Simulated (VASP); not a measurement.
CuPt, 2 atoms in the cell. The structure is trigonal, space group R-3m (No. 166). Conventional cell: a = 2.725 Å, b = 2.725 Å, c = 12.733 Å, α = 90.00°, β = 90.00°, γ = 120.00°. Around Pt (site symmetry -3m) lie 6 Cu at 2.64 Å and 6 Pt at 2.72 Å. Cu (site symmetry -3m) is surrounded by 6 Pt at 2.64 Å and 6 Cu at 2.72 Å. The cell comes from a database or a generator and needn't be the stable form of this composition.

| Property | Result |
| --- | --- |
| Program | VASP 6.6.1 |
| Task | single point |
| Functional | RPBE |
| Potentials or basis | VASP PAW PBE potentials, release 64 (Pt, Cu_pv) |
| Cutoff | 520 eV |
| k mesh | 11 × 11 × 11 |
| Occupations | gaussian, width 0.1 eV |
| Spin | no spin polarisation |
| Further INCAR settings | ALGO = Normal; EDIFF = 1.00e-06 |

Potentials or basis: VASP PAW PBE potentials, release 64 (Pt, Cu_pv).

Command:

```sh
$ python run.py
```

Hardware: 1 thread of Intel(R) Xeon(R) Platinum 8375C CPU @ 2.90GHz (Ice Lake), with other jobs on the host.

Task: Estimate the wall time of this run.

Result: Run time: 3.3 min on 1 thread of Intel(R) Xeon(R) Platinum 8375C CPU @ 2.90GHz (Ice Lake) (shared host), peak memory 0.25 GiB. Counts: scf iterations 13, k points 146.
